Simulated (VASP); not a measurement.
Here is a VASP 6.6.1 calculation.

Contents of INCAR:

```
SYSTEM = CsEuCl3
PREC = Accurate
ENCUT = 520
EDIFF = 1E-7
ISMEAR = -1
SIGMA = 0.05
LREAL = .False.
LASPH = .True.
NELM = 150
ALGO = Normal
ISIF = 2
LWAVE = .False.
LCHARG = .False.
ISPIN = 2
MAGMOM = 7 0 0 0 0
LORBIT = 11
LMAXMIX = 6
GGA = PE
NBANDS = 36
```

Contents of KPOINTS:

```
Automatic mesh
0
Gamma
  5 5 5
  0 0 0
```

POSCAR

```
CsEuCl3
1.0
    5.6331400167      0.0000000000      0.0000000000
    0.0000000000      5.6331400167      0.0000000000
    0.0000000000      0.0000000000      5.6331400167
Eu Cs Cl
1 1 3
Direct
    0.4929630000      0.4988290000      0.4927370000
    0.0044580000      0.0024910000      0.0020790000
    0.0092500000      0.5093770000      0.5001780000
    0.4980640000      0.0014580000      0.4990650000
    0.4994380000      0.4991320000      0.0057830000
```

Potentials or basis: VASP PAW PBE potentials, release 64 (Eu, Cs_sv, Cl).

Launch:

```bash
$ cat potpaw_PBE.64/Eu/POTCAR potpaw_PBE.64/Cs_sv/POTCAR potpaw_PBE.64/Cl/POTCAR > POTCAR
$ mpirun -np 1 vasp_std > vasp.out
```

Question: Predict the net moment.

Answer: 7.00 μB per cell.

Question: What does it give for the pressure?

Answer: 0.5 GPa.

Stress tensor (GPa, compression positive):
```
 0.64 -0.01 -0.02
-0.01  0.44  0.00
-0.02  0.00  0.57
```

Caveat: a cell with one magnetic atom can't hold antiferromagnetic order, which such compounds often take. The state reached can hang on the start; a lower one may exist.

Time and hardware: the PBE single point behind this (5 atoms in its input) needed 9 min (wall time) on one MPI rank of AMD EPYC 9R45 (Zen 5). The host was shared with other jobs, which can slow a run.
